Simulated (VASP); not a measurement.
# Sr3Ta2ZnO9 (P-3m1) in VASP: electric field gradients with r2SCAN

Aim: the electric field gradients of Sr3Ta2ZnO9 with r2SCAN.

Program: VASP 6.6.1. These are calculated values, not measurements. Logs are shortened: lines on timing, memory, paths and dates and some standing lists are left out, and cuts for length are marked.

**1. The cell of the first run**

It takes space group P-3m1 (No. 164, trigonal). The conventional cell has a = 5.725 Å, b = 5.725 Å, c = 7.074 Å, α = 90.00°, β = 90.00°, γ = 120.00°. Within 3.7 Å of Sr (site symmetry -3m) lie 12 O at 2.84 to 2.86 Å and 6 Ta at 3.53 Å and 2 Zn at 3.54 Å. Within 3.8 Å of Sr (site symmetry 3m) lie 12 O at 2.86 to 2.91 Å and 5 Ta at 3.44 to 3.64 Å and 3 Zn at 3.50 Å. Within 2.6 Å of Ta (site symmetry 3m) lie 6 O at 1.93 to 2.07 Å. Within 2.8 Å of Zn (site symmetry -3m) lie 6 O at 2.10 Å. Within 2.7 Å of O (site symmetry 2/m) lie 2 Ta at 2.07 Å. O (site symmetry m) has 1 Ta at 1.93 Å and 1 Zn at 2.10 Å within 2.6 Å.

**2. Electric field gradients, r2SCAN**

Input file POSCAR:

```
Sr3Ta2ZnO9
1.0
    5.7253114487      0.0000000000      0.0000000000
   -2.8626557243      4.9582651591      0.0000000000
    0.0000000000      0.0000000000      7.0741390000
Sr Ta Zn O
3 2 1 9
Direct
    0.0000000000      0.0000000000      0.0000000000
    0.6666666667      0.3333333333      0.3378050000
    0.3333333333      0.6666666667      0.6621950000
    0.6666666667      0.3333333333      0.8234990000
    0.3333333333      0.6666666667      0.1765010000
    0.0000000000      0.0000000000      0.5000000000
    0.5000000000      0.0000000000      0.0000000000
    0.5000000000      0.5000000000      0.0000000000
    0.0000000000      0.5000000000      0.0000000000
    0.8303560000      0.6607120000      0.6767790000
    0.8303560000      0.1696440000      0.6767790000
    0.3392880000      0.1696440000      0.6767790000
    0.1696440000      0.3392880000      0.3232210000
    0.1696440000      0.8303560000      0.3232210000
    0.6607120000      0.8303560000      0.3232210000
```

Input file INCAR.step1:

```
SYSTEM = Sr3Ta2ZnO9
PREC = Accurate ; ENCUT = 520
ISMEAR = -1 ; SIGMA = 0.02
LREAL = Auto ; LASPH = .True.
NELM = 100 ; NBANDS = 72
GGA = PE ; ALGO = Normal
EDIFF = 1E-4 ; LWAVE = .True.
LCHARG = .False.
```

Input file INCAR.step2:

```
SYSTEM = Sr3Ta2ZnO9
PREC = Accurate ; ENCUT = 520
EDIFF = 1E-8 ; ISMEAR = -1
SIGMA = 0.02 ; LREAL = Auto
LASPH = .True. ; NELM = 100
ALGO = Normal ; ISIF = 2
LWAVE = .False. ; LCHARG = .False.
METAGGA = R2SCAN ; LMIXTAU = .True.
LEFG = .True. ; NBANDS = 72
ISTART = 1
```

Input file KPOINTS:

```
regular mesh
0
Gamma
  5 5 3
  0 0 0
```

Potentials or basis: VASP PAW PBE potentials, release 64 (Sr_sv, Ta_pv, Zn, O).

On the command line:

```bash
> cat potpaw_PBE.64/Sr_sv/POTCAR potpaw_PBE.64/Ta_pv/POTCAR potpaw_PBE.64/Zn/POTCAR potpaw_PBE.64/O/POTCAR > POTCAR
> cp INCAR.step1 INCAR
> mpirun -np 1 vasp_std > vasp.out
> cp INCAR.step2 INCAR
> mpirun -np 1 vasp_std > vasp.out
```

OUTCAR:

```text
SYSTEM = Sr3Ta2ZnO9
   PREC = Accurate
   ENCUT = 520
   EDIFF = 1E-8
   ISMEAR = -1
   LREAL = Auto
   LASPH = .True.
   NELM = 100
   ISIF = 2
   METAGGA = R2SCAN
   ISTART = 1

 ion  position               nearest neighbor table
   1  0.000  0.000  0.000-  10 2.84  13 2.84  11 2.84  14 2.84  12 2.84  15 2.84   9 2.86   9 2.86
                             8 2.86   8 2.86   7 2.86   7 2.86   4 3.53   5 3.53   4 3.53   5 3.53
   2  0.667  0.333  0.338-  15 2.86  13 2.86  14 2.86  14 2.86  15 2.86  13 2.86  11 2.90  10 2.90
                            12 2.90   7 2.91   9 2.91   8 2.91   4 3.44   5 3.50   5 3.50   5 3.50
   3  0.333  0.667  0.662-  12 2.86  10 2.86  11 2.86  11 2.86  12 2.86  10 2.86  14 2.90  13 2.90
                            15 2.90   7 2.91   9 2.91   8 2.91   5 3.44   4 3.50   4 3.50   4 3.50
   4  0.667  0.333  0.823-  11 1.93  10 1.93  12 1.93   7 2.07   9 2.07   8 2.07   2 3.44   3 3.50
                             3 3.50   3 3.50   1 3.53   1 3.53   1 3.53   2 3.64
   5  0.333  0.667  0.177-  14 1.93  13 1.93  15 1.93   7 2.07   9 2.07   8 2.07   3 3.44   2 3.50
                             2 3.50   2 3.50   1 3.53   1 3.53   1 3.53   3 3.64
   6  0.000  0.000  0.500-  10 2.10  13 2.10  11 2.10  14 2.10  12 2.10  15 2.10   2 3.50   3 3.50
                             3 3.50   2 3.50   2 3.50   3 3.50   1 3.54   1 3.54
   7  0.500  0.000  0.000-   4 2.07   5 2.07   1 2.86   1 2.86   3 2.91   2 2.91
   8  0.500  0.500  0.000-   4 2.07   5 2.07   1 2.86   1 2.86   3 2.91   2 2.91
   9  0.000  0.500  0.000-   4 2.07   5 2.07   1 2.86   1 2.86   3 2.91   2 2.91
  10  0.830  0.661  0.677-   4 1.93   6 2.10   1 2.84   3 2.86   3 2.86   2 2.90
  11  0.830  0.170  0.677-   4 1.93   6 2.10   1 2.84   3 2.86   3 2.86   2 2.90
  12  0.339  0.170  0.677-   4 1.93   6 2.10   1 2.84   3 2.86   3 2.86   2 2.90
  13  0.170  0.339  0.323-   5 1.93   6 2.10   1 2.84   2 2.86   2 2.86   3 2.90
  14  0.170  0.830  0.323-   5 1.93   6 2.10   1 2.84   2 2.86   2 2.86   3 2.90
  15  0.661  0.830  0.323-   5 1.93   6 2.10   1 2.84   2 2.86   2 2.86   3 2.90

  LATTYP: Found a hexagonal cell.
 ALAT       =     5.7253114487
 C/A-ratio  =     1.2355902493

  Lattice vectors:

 A1 = (   5.7253114487,   0.0000000000,   0.0000000000)
 A2 = (  -2.8626557243,   4.9582651591,   0.0000000000)
 A3 = (   0.0000000000,   0.0000000000,   7.0741390000)

Analysis of symmetry for initial positions (statically):
=====================================================================
 Subroutine PRICEL returns:
 Original cell was already a primitive cell.

 Routine SETGRP: Setting up the symmetry group for a
 hexagonal supercell.

 Subroutine GETGRP returns: Found 12 space group operations
 (whereof 12 operations were pure point group operations)
 out of a pool of 24 trial point group operations.

The static configuration has the point symmetry D_3d.

Analysis of symmetry for dynamics (positions and initial velocities):
[... 1098 lines left out ...]
      2.86266      3.27599      4.78763        -0.000000     -0.134481     -0.070210
      4.26841      0.84114      4.78763        -0.116464      0.067241     -0.070210
      1.45690      0.84114      4.78763         0.116464      0.067241     -0.070210
      0.00000      1.68228      2.28651         0.000000      0.134481      0.070210
     -1.40576      4.11713      2.28651         0.116464     -0.067241      0.070210
      1.40576      4.11713      2.28651        -0.116464     -0.067241      0.070210
 -----------------------------------------------------------------------------------
    total drift:                               -0.000000      0.000000     -0.000000

  FREE ENERGIE OF THE ION-ELECTRON SYSTEM (eV)
  ---------------------------------------------------
  free  energy   TOTEN  =      -251.5748141128 eV

  energy  without entropy=     -251.5748141128  energy(sigma->0) =     -251.57481411

 Electric field gradients (V/A^2)
---------------------------------------------------------------------
 ion       V_xx      V_yy      V_zz      V_xy      V_xz      V_yz
---------------------------------------------------------------------
   1       6.251     6.251   -12.502    -0.000    -0.000     0.000
   2      -5.093    -5.093    10.186    -0.001    -0.000     0.000
   3      -5.093    -5.093    10.186    -0.001    -0.000     0.000
   4     -15.446   -15.445    30.891     0.000    -0.000     0.000
   5     -15.446   -15.445    30.891     0.000    -0.000     0.000
   6       3.656     3.658    -7.313     0.002    -0.000     0.000
   7      -8.912    13.881    -4.969    -0.000     0.000    -7.837
   8       8.183    -3.215    -4.968    -9.871    -6.787     3.919
   9       8.183    -3.214    -4.969     9.869     6.787     3.919
  10      -4.199    -1.648     5.847     0.000    -0.000    -6.947
  11      -2.286    -3.561     5.847    -1.104    -6.016     3.473
  12      -2.286    -3.561     5.847     1.105     6.016     3.473
  13      -4.199    -1.648     5.847     0.000    -0.000    -6.947
  14      -2.286    -3.561     5.847    -1.104    -6.016     3.473
  15      -2.286    -3.561     5.847     1.105     6.016     3.473
---------------------------------------------------------------------

 Electric field gradients after diagonalization (V/A^2)
 (convention: |V_zz| > |V_xx| > |V_yy|)
----------------------------------------------------------------------
 ion       V_xx      V_yy      V_zz     asymmetry (V_yy - V_xx)/ V_zz
----------------------------------------------------------------------
   1       6.251     6.250   -12.502       0.000
   2      -5.094    -5.092    10.186       0.000
   3      -5.094    -5.092    10.186       0.000
   4     -15.446   -15.445    30.891       0.000
   5     -15.446   -15.445    30.891       0.000
   6       3.658     3.655    -7.313       0.000
   7      -8.912    -7.802    16.713       0.066
   8      -8.914    -7.801    16.715       0.067
   9      -8.912    -7.802    16.713       0.066
  10      -5.793    -4.199     9.993       0.160
  11      -5.794    -4.199     9.993       0.160
  12      -5.793    -4.199     9.993       0.160
  13      -5.793    -4.199     9.993       0.160
  14      -5.794    -4.199     9.993       0.160
  15      -5.793    -4.199     9.993       0.160
----------------------------------------------------------------------

           NMR quadrupolar parameters

 Cq : quadrupolar parameter    Cq=e*Q*V_zz/h
 eta: asymmetry parameters     (V_yy - V_xx)/ V_zz
 Q  : nuclear electric quadrupole moment in mb (millibarn)
----------------------------------------------------------------------
 ion       Cq(MHz)       eta       Q (mb)
----------------------------------------------------------------------
   1      -0.030       0.000       1.000
   2       0.025       0.000       1.000
   3       0.025       0.000       1.000
   4       0.075       0.000       1.000
   5       0.075       0.000       1.000
   6      -0.018       0.000       1.000
   7       0.040       0.066       1.000
   8       0.040       0.067       1.000
   9       0.040       0.066       1.000
  10       0.024       0.160       1.000
  11       0.024       0.160       1.000
  12       0.024       0.160       1.000
  13       0.024       0.160       1.000
  14       0.024       0.160       1.000
  15       0.024       0.160       1.000
----------------------------------------------------------------------
```

OSZICAR.step1:

```text
N       E                     dE             d eps       ncg     rms          rms(c)
DAV:   1     0.124638377801E+04    0.12464E+04   -0.61168E+04  1728   0.175E+03
DAV:   2     0.576921893192E+01   -0.12406E+04   -0.11883E+04  1912   0.471E+02
DAV:   3    -0.130994197750E+03   -0.13676E+03   -0.13511E+03  2056   0.160E+02
DAV:   4    -0.136274300542E+03   -0.52801E+01   -0.52420E+01  2288   0.311E+01
DAV:   5    -0.136531609704E+03   -0.25731E+00   -0.25698E+00  2896   0.562E+00    0.537E+01
DAV:   6    -0.116651459783E+03    0.19880E+02   -0.10561E+02  2288   0.520E+01    0.277E+01
DAV:   7    -0.116555395995E+03    0.96064E-01   -0.90411E+00  2016   0.121E+01    0.167E+01
DAV:   8    -0.116511324807E+03    0.44071E-01   -0.18778E+00  2480   0.109E+01    0.303E+00
DAV:   9    -0.116438122057E+03    0.73203E-01   -0.38051E-01  2592   0.811E+00    0.674E-01
DAV:  10    -0.116445747229E+03   -0.76252E-02   -0.11730E-01  2296   0.134E+00    0.411E-01
DAV:  11    -0.116445122471E+03    0.62476E-03   -0.94590E-03  2448   0.548E-01    0.205E-01
DAV:  12    -0.116446338644E+03   -0.12162E-02   -0.39812E-03  2168   0.277E-01    0.109E-01
DAV:  13    -0.116446290848E+03    0.47796E-04   -0.75520E-04  2128   0.275E-01
   1 F= -.11644629E+03 E0= -.11644629E+03  d E =-.118286E-10
```

It took 54 min on 1 thread of AMD EPYC 7R13, shared host; peak memory 0.42 GiB.

What came out:

```
Free energy                             : -251.5748 eV
Pressure                                : -4.4 GPa
Largest force                           : 0.152 eV/Å
Band gap on the k mesh                  : 3.90 eV (least direct gap 4.10 eV)
Largest electric field gradient by atom : Sr -12.5, +10.2 (each value once); Ta +30.9; Zn -7.3; O +16.7, +10.0 (each value once) V/Å²
```

Forces in eV/Å, atoms in the order of the input:
```
Sr   0.000  0.000  0.000
Sr   0.000  0.000 -0.006
Sr   0.000  0.000  0.006
Ta   0.000  0.000  0.035
Ta   0.000  0.000 -0.035
Zn   0.000  0.000  0.000
O    0.000  0.000  0.000
O    0.000  0.000  0.000
O    0.000  0.000  0.000
O    0.000 -0.134 -0.070
O   -0.116  0.067 -0.070
O    0.116  0.067 -0.070
O    0.000  0.134  0.070
O    0.116 -0.067  0.070
O   -0.116 -0.067  0.070
```

Levels at points of the mesh, in eV from the valence-band top:
```tsv
k point	band 57	band 58	band 59	band 60	band 61	band 62
(0.00, 0.00, 0.00)	-0.31	-0.29	-0.20	3.90	4.12	4.12
```

Electric field gradients, principal values (V/Å²):
| atom | least | middle | greatest (by size) |
| --- | --- | --- | --- |
| 1 Sr | 6.250 | 6.251 | -12.502 |
| 2 Sr | -5.092 | -5.094 | 10.186 |
| 3 Sr | -5.092 | -5.094 | 10.186 |
| 4 Ta | -15.445 | -15.446 | 30.891 |
| 5 Ta | -15.445 | -15.446 | 30.891 |
| 6 Zn | 3.655 | 3.658 | -7.313 |
| 7 O | -7.802 | -8.912 | 16.713 |
| 8 O | -7.801 | -8.914 | 16.715 |
| 9 O | -7.802 | -8.912 | 16.713 |
| 10 O | -4.199 | -5.793 | 9.993 |
| 11 O | -4.199 | -5.794 | 9.993 |
| 12 O | -4.199 | -5.793 | 9.993 |
| 13 O | -4.199 | -5.793 | 9.993 |
| 14 O | -4.199 | -5.794 | 9.993 |
| 15 O | -4.199 | -5.793 | 9.993 |

Caveat: without QUAD_EFG the Cq values of the log hold for a quadrupole moment of 1 mb, not for the nuclei; the PAW data sets were made with another functional, which shifts forces and pressure a little; spin-orbit coupling is left out, which moves the levels of the heavy elements. A k mesh can miss the band edges.
